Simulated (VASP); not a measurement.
# Be24H47 (a cell with a defect) in VASP: further runs, part 3 of 3

VASP 6.6.1. Earlier steps stand in the parts before.

## (4) Single point, HSE06, collinear spin

POSCAR reads:

```
Be24H47
1.0
    0.0000000000      8.7573595500      7.5377721600
    3.9933261500      0.0000000000      7.5377721600
    3.9933261500      8.7573595500      0.0000000000
Be H
24 47
Direct
    0.1150902100      0.6357072300      0.3782854000
    0.3742847200      0.8739442600      0.6265716300
    0.6243283300      0.1255265100      0.8757699900
    0.8680702600      0.3798035800      0.1284438900
    0.1247268100      0.6245322200      0.8757113100
    0.3757692300      0.8724918700      0.1258611100
    0.6261827300      0.1217469900      0.3742196600
    0.8746081800      0.3767433100      0.6242195800
    0.0303644700      0.4729724300      0.6380336400
    0.2759204500      0.7225012100      0.8921568300
    0.5279299700      0.9730566200      0.1401903600
    0.7773065000      0.2229641900      0.3892072400
    0.1387593800      0.3595522900      0.0273688400
    0.3817028700      0.6168170800      0.2817340100
    0.6414021600      0.8570227700      0.5271535400
    0.8887389600      0.1104517900      0.7783619800
    0.1089602800      0.8874547900      0.2257575000
    0.3603104600      0.1383294700      0.4733912200
    0.6091852400      0.3911308400      0.7221315600
    0.8585405800      0.6415316400      0.9732927700
    0.2196813700      0.7802451700      0.6126236100
    0.4710437000      0.0261552200      0.8612802300
    0.7129165400      0.2789520500      0.1140875900
    0.9761051800      0.5248312300      0.3577158600
    0.1630826400      0.9853453300      0.2522658100
    0.4135046600      0.2372532300      0.4991389300
    0.6623308100      0.4918591900      0.7463805800
    0.9127028800      0.7401730700      0.9978946100
   -0.0109217900      0.8459080000      0.4058235300
    0.2595321900      0.0859360500      0.6517035500
    0.5094052700      0.3372593800      0.8998662700
    0.7549479500      0.5918308600      0.1530868900
    0.2451487100      0.6015346800      0.6645360500
    0.4946774500      0.8482005800      0.9144635500
    0.7489780800      0.0960481000      0.1616980000
    0.9972102000      0.3481037900      0.4115523100
    0.0984206000      0.7462091600      0.9924761200
    0.3504602400      0.9971968600      0.2390703900
    0.6019116100      0.2421637100      0.4896199500
    0.8509399500      0.5013737600      0.7356517300
    0.2116198700      0.7834659300      0.4681584300
    0.4710482400      0.0273684800      0.7113997300
    0.7126676600      0.2793336100      0.9645539600
    0.9725900900      0.5306779100      0.2099560800
    0.2126071800      0.2864077200      0.4704333500
    0.4597366800      0.5387316500      0.7211805800
    0.7126250000      0.7904407800      0.9682757400
    0.9668559800      0.0424245200      0.2158092700
    0.0282480700      0.4698941100      0.7901415400
    0.2783753900      0.7167266500      0.0415488200
    0.5304279800      0.9686311900      0.2887245100
    0.7796312400      0.2220989900      0.5372821900
    0.0363689300      0.9651872100      0.7826015300
    0.2854236700      0.2098706500      0.0314294000
    0.7915311700      0.7094353800      0.5281570600
    0.1563806600      0.4966567100      0.2606012900
    0.3989933100      0.7539158500      0.5096556200
    0.6478912000      0.0027818000      0.7629258100
    0.8845677600      0.2670346700      0.0155287300
    0.0150206200      0.6482567200      0.5837275400
    0.2517805900      0.9003087600      0.8389656800
    0.5035778500      0.1516327600      0.0881326300
    0.7452767500      0.4045036400      0.3401711300
    0.2403015000      0.4117779400      0.8490310700
    0.4948142500      0.6602654400      0.1014151400
    0.7416517900      0.9098117100      0.3489696200
    0.9888970100      0.1659064200      0.6025018700
    0.0806482300      0.2632044400      0.0062557500
    0.5153500400      0.4500823500      0.2926840300
    0.5868174600      0.7569949700      0.5048085400
    0.8375680900      0.0096575100      0.7505820100
```

INCAR.step1 reads:

```
SYSTEM = Be24H47
PREC = Accurate
ENCUT = 520
EDIFF = 1E-5
ISMEAR = 0
SIGMA = 0.01
LREAL = Auto
LASPH = .TRUE.
NELM = 150
ALGO = Normal
ISIF = 2
LWAVE = .TRUE.
LCHARG = .FALSE.
ISPIN = 2
MAGMOM = 0.04 0 0 0 0 0 0 0 0 0 0 0 0 0.04 0 0 0 0 0 0 0 0 0 0 0 0 0 0 0.01 0 0 0 0 0 0 0 0 0 0 0 0 0 0 0 0 0 0 0 0 0 0 0 0 0 0 0 0 0 0 0 0 0 0 0 0 0 0 0 0 0 0
LORBIT = 11
NUPDOWN = 1.0
NBANDS = 92
GGA = PE
LUSENCCL = .FALSE.
```

INCAR.step2 reads:

```
SYSTEM = Be24H47
PREC = Accurate
ENCUT = 520
EDIFF = 1E-7
ISMEAR = 0
SIGMA = 0.01
LREAL = Auto
LASPH = .TRUE.
NELM = 150
ALGO = Normal
ISIF = 2
LWAVE = .FALSE.
LCHARG = .FALSE.
ISPIN = 2
MAGMOM = 0.04 0 0 0 0 0 0 0 0 0 0 0 0 0.04 0 0 0 0 0 0 0 0 0 0 0 0 0 0 0.01 0 0 0 0 0 0 0 0 0 0 0 0 0 0 0 0 0 0 0 0 0 0 0 0 0 0 0 0 0 0 0 0 0 0 0 0 0 0 0 0 0 0
LORBIT = 11
NUPDOWN = 1.0
GGA = PE
LHFCALC = .TRUE.
HFSCREEN = 0.2079
PRECFOCK = Fast
NBANDS = 92
ISTART = 1
LUSENCCL = .FALSE.
```

KPOINTS reads:

```
regular mesh
0
G
  1 1 1
  0 0 0
```

Potentials or basis: VASP PAW PBE potentials, release 64 (Be, H).

On the command line:

```
$ cat potpaw_PBE.64/Be/POTCAR potpaw_PBE.64/H/POTCAR > POTCAR
$ cp INCAR.step1 INCAR
$ mpirun -np 1 vasp_gam > vasp.out
$ cp INCAR.step2 INCAR
$ mpirun -np 1 vasp_gam > vasp.out
```

OUTCAR:

```text
SYSTEM = Be24H47
   PREC = Accurate
   ENCUT = 520
   EDIFF = 1E-7
   ISMEAR = 0
   LREAL = Auto
   LASPH = .TRUE.
   NELM = 150
   ISIF = 2
   ISPIN = 2
   LORBIT = 11
   NUPDOWN = 1.0
   GGA = PE
   LHFCALC = .TRUE.
   HFSCREEN = 0.2079
   PRECFOCK = Fast
   ISTART = 1

 ion  position               nearest neighbor table
   1  0.115  0.636  0.378-  56 1.43  60 1.43  29 1.43  17 2.35
   2  0.374  0.874  0.627-  30 1.43  61 1.43  70 1.44  57 1.44
   3  0.624  0.126  0.876-  31 1.43  58 1.43  62 1.44  71 1.44
   4  0.868  0.380  0.128-  63 1.43  32 1.43  59 1.43  68 1.44
   5  0.125  0.625  0.876-  33 1.43  28 1.43  37 1.43  64 1.43
   6  0.376  0.872  0.126-  25 1.43  34 1.43  38 1.43  65 1.44
   7  0.626  0.122  0.374-  39 1.43  26 1.43  66 1.43  35 1.43
   8  0.875  0.377  0.624-  67 1.43  36 1.43  27 1.43  40 1.43
   9  0.030  0.473  0.638-  45 1.42  60 1.43  40 1.44  49 1.44
  10  0.276  0.723  0.892-  46 1.42  37 1.43  61 1.43  50 1.45
  11  0.528  0.973  0.140-  47 1.42  38 1.43  62 1.43  51 1.44
  12  0.777  0.223  0.389-  48 1.42  39 1.43  63 1.43  52 1.44
  13  0.139  0.360  0.027-  44 1.42  64 1.43  68 1.43  54 1.44
  14  0.382  0.617  0.282-  41 1.42  65 1.43  69 1.43
  15  0.641  0.857  0.527-  42 1.42  66 1.43  70 1.43  55 1.45
  16  0.889  0.110  0.778-  43 1.42  67 1.43  71 1.43  53 1.44
  17  0.109  0.887  0.226-  50 1.42  25 1.43  29 1.44  48 1.46   1 2.35
  18  0.360  0.138  0.473-  51 1.42  26 1.43  30 1.43  45 1.44
[... 527 lines left out ...]
      direct lattice vectors                 reciprocal lattice vectors
     0.000000000  8.757359550  7.537772160    -0.125208906  0.057094835  0.066332597
     3.993326150  0.000000000  7.537772160     0.125208906 -0.057094835  0.066332597
     3.993326150  8.757359550  0.000000000     0.125208906  0.057094835 -0.066332597

 POSITION                                       TOTAL-FORCE (eV/Angst)
 -----------------------------------------------------------------------------------
      4.04920      4.32067      5.65934         0.054786      0.026720      0.023871
      5.99205      8.76486      9.40887        -0.001599     -0.002010      0.004312
      3.99850     13.13690      5.65223        -0.000938     -0.000522      0.004671
      2.02960      8.72683      9.40619         0.007057     -0.006655      0.001446
      5.99096      8.76120      5.64774        -0.000434     -0.004391      0.002120
      3.98675      4.39296      9.40911         0.012817     -0.001615      0.007105
[... 63 lines left out ...]
      5.03879      9.55976     10.12935         0.148984     -0.006384      0.054819
      3.03588     13.90800      6.38619         0.152792     -0.003115      0.050006
 -----------------------------------------------------------------------------------
    total drift:                                0.000404      0.000224      0.000663

  FREE ENERGIE OF THE ION-ELECTRON SYSTEM (eV)
  ---------------------------------------------------
  free  energy   TOTEN  =      -278.1602807633 eV

  energy  without entropy=     -278.1602807633  energy(sigma->0) =     -278.16028076

 total charge

# of ion       s       p       d       tot
------------------------------------------
    1        0.408   0.693   0.000   1.100
    2        0.418   0.753   0.000   1.171
    3        0.417   0.751   0.000   1.168
    4        0.417   0.753   0.000   1.171
    5        0.418   0.757   0.000   1.175
    6        0.417   0.752   0.000   1.169
[... 63 lines left out ...]
   70        0.613   0.007   0.000   0.620
   71        0.612   0.007   0.000   0.620
--------------------------------------------------
tot         38.841  18.272   0.000  57.113

 magnetization (x)

# of ion       s       p       d       tot
------------------------------------------
    1        0.037   0.145   0.000   0.182
    2        0.001   0.004   0.000   0.005
    3        0.000   0.001   0.000   0.001
    4       -0.000   0.001   0.000   0.000
    5       -0.000  -0.000   0.000  -0.000
    6        0.000  -0.000   0.000   0.000
[... 63 lines left out ...]
   70        0.000   0.000   0.000   0.000
   71        0.002   0.000   0.000   0.002
--------------------------------------------------
tot          0.115   0.328   0.000   0.443
```

OUTCAR.step1:

```text
SYSTEM = Be24H47
   PREC = Accurate
   ENCUT = 520
   EDIFF = 1E-5
   ISMEAR = 0
   LREAL = Auto
   LASPH = .TRUE.
   NELM = 150
   ISIF = 2
   ISPIN = 2
   LORBIT = 11
[... 703 lines left out ...]
--------------------------------------------------
tot         38.720  18.173   0.000  56.893

 magnetization (x)

# of ion       s       p       d       tot
------------------------------------------
    1        0.036   0.143   0.000   0.180
    2        0.001   0.005   0.000   0.005
    3        0.000   0.001   0.000   0.001
    4       -0.000   0.001   0.000   0.001
    5       -0.000  -0.000   0.000  -0.000
    6        0.001  -0.000   0.000   0.000
[... 63 lines left out ...]
   70        0.000   0.000   0.000   0.000
   71        0.002   0.000   0.000   0.002
--------------------------------------------------
tot          0.116   0.330   0.000   0.446
```

Wall time 5.8 min (1 × NVIDIA H100 80GB with 1 thread of Intel Xeon Platinum 8481C at 2.70GHz (Sapphire Rapids), shared host); peak memory 1.6 GiB.

What came out:

| Quantity | Value |
| --- | --- |
| Free energy | -278.1603 eV |
| Pressure | 0.6 GPa |
| Largest force | 0.172 eV/Å |
| Net moment | 1.00 μB per cell |
| Site moments | Be +0.18, +0.01, +0.00, -0.00, -0.01, +0.02 (each value once); H +0.00, -0.00, +0.01 (each value once) μB |
| Valence electrons inside the program's atomic spheres | Be 1.10, 1.17, 1.18, 1.16, 1.09 (each value once); H 0.62 |

Forces on the atoms (eV/Å):
```
Be   0.055  0.027  0.024
Be  -0.002 -0.002  0.004
Be  -0.001 -0.001  0.005
Be   0.007 -0.007  0.001
Be   0.000 -0.004  0.002
Be   0.013 -0.002  0.007
Be   0.000  0.010 -0.002
Be   0.000  0.005 -0.001
Be   0.049  0.033 -0.007
Be   0.051  0.034 -0.008
Be   0.054  0.027 -0.005
Be   0.041  0.034  0.004
Be  -0.050  0.032  0.001
Be   0.011  0.026 -0.005
Be  -0.051  0.032  0.003
Be  -0.052  0.019 -0.003
Be   0.066 -0.051  0.008
Be   0.054 -0.034  0.002
Be   0.052 -0.028 -0.003
Be   0.049 -0.031  0.003
Be  -0.060 -0.044 -0.007
Be  -0.051 -0.030  0.001
Be  -0.062 -0.032 -0.018
Be  -0.048 -0.037 -0.016
H   -0.154  0.006 -0.056
H   -0.152  0.002 -0.051
H   -0.148  0.008 -0.050
H   -0.149  0.005 -0.053
H   -0.160  0.033  0.054
H   -0.150  0.007  0.051
H   -0.145  0.009  0.048
H   -0.151  0.007  0.048
H    0.152  0.012  0.049
H    0.148  0.012  0.049
H    0.154  0.002  0.048
H    0.147  0.007  0.058
H   -0.150 -0.006  0.054
H   -0.150 -0.004  0.054
H   -0.145 -0.012  0.054
H   -0.148 -0.003  0.047
H   -0.066  0.134  0.034
H   -0.067  0.111 -0.001
H   -0.064  0.118  0.008
H   -0.068  0.112 -0.006
H    0.070  0.113  0.007
H    0.068  0.112  0.002
H    0.069  0.113 -0.005
H    0.074  0.098 -0.017
H    0.068 -0.109  0.004
H    0.063 -0.119  0.010
H    0.069 -0.112  0.001
H    0.071 -0.109 -0.001
H   -0.068 -0.113 -0.005
H   -0.069 -0.110  0.004
H   -0.069 -0.112 -0.006
H    0.152  0.007 -0.029
H    0.153  0.014 -0.052
H    0.150  0.006 -0.052
H    0.140  0.015 -0.056
H   -0.138 -0.041 -0.070
H   -0.150 -0.008 -0.052
H   -0.144 -0.010 -0.050
H   -0.152 -0.007 -0.045
H    0.149 -0.005 -0.052
H    0.147 -0.011 -0.067
H    0.151 -0.008 -0.053
H    0.146 -0.010 -0.052
H    0.145 -0.008  0.050
H   -0.056 -0.114  0.050
H    0.149 -0.006  0.055
H    0.153 -0.003  0.050
```

Stress tensor (GPa, compression positive):
```
 1.94  0.07  0.15
 0.07 -0.89 -0.18
 0.15 -0.18  0.67
```

Caveat: the k points lie up to 0.96 Å⁻¹ apart, too coarse for converged energies, forces and pressures; the PAW data sets were made with another functional, which shifts forces and pressure a little; the total moment is fixed, so each spin has its own Fermi level and the state may be an excited one.
